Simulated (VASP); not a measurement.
Set up this calculation in VASP 6.6.1, as the native input.

| Item | Value |
| --- | --- |
| Task | single point |
| Functional | PBEsol |
| Potentials or basis | VASP PAW PBE potentials, release 64 (Os_sv_GW, C) |
| Cutoff | 520 eV |
| k mesh | 12 × 12 × 1 |
| Occupations | gaussian, width 0.1 eV |
| Spin | no spin polarisation |
| Dipole correction | yes |
| Further INCAR settings | ALGO = Normal; EDIFF = 1e-06; NBANDS = 42; NELMDL = -8 |

The structure of Os4C lies in POSCAR:

```
Os4C
1.0
    2.7013757170      0.0000000000      0.0000000000
   -1.3506878585      2.3394599961      0.0000000000
    0.0000000000      0.0000000000     25.6169921102
Os C
4 1
Direct
    0.6666666667      0.3333333333      0.3318110090
    0.3333333333      0.6666666667      0.4179126102
    0.0000000000      0.0000000000      0.5048642366
    0.6666666667      0.3333333333      0.5874816957
    0.6666666667      0.3333333333      0.6575082056
```

The input as run:

INCAR

```
ALGO = Normal
DIPOL = 0.5 0.5 0.500
EDIFF = 1E-6
ENCUT = 520
GGA = PS
GGA_COMPAT = F
IDIPOL = 3
ISIF = 2
ISMEAR = 0
LASPH = T
LCHARG = F
LDIPOL = T
LREAL = F
LWAVE = F
NBANDS = 42
NELM = 120
NELMDL = -8
PREC = Accurate
SIGMA = 0.1
```

KPOINTS

```
k-points
0
Gamma
  12 12 1
```

Potentials or basis: VASP PAW PBE potentials, release 64 (Os_sv_GW, C).

Command:

```bash
$ cat potpaw_PBE.64/Os_sv_GW/POTCAR potpaw_PBE.64/C/POTCAR > POTCAR
$ mpirun -np 1 vasp_std > vasp.out
```

Results of the run:

```yaml
Largest_force: 2.381 eV/Å
Band_gap_on_the_k_mesh: zero (bands 34 and 35 overlap by 2.56 eV)
```

Caveat: the PAW data sets were made with another functional, which shifts forces and pressure a little; spin-orbit coupling is left out, which moves the levels of the heavy elements.

Run time: 12 min on 1 thread of Intel(R) Xeon(R) Platinum 8259CL CPU @ 2.50GHz (Skylake/Cascade Lake), on a shared host, peak memory 0.32 GiB.
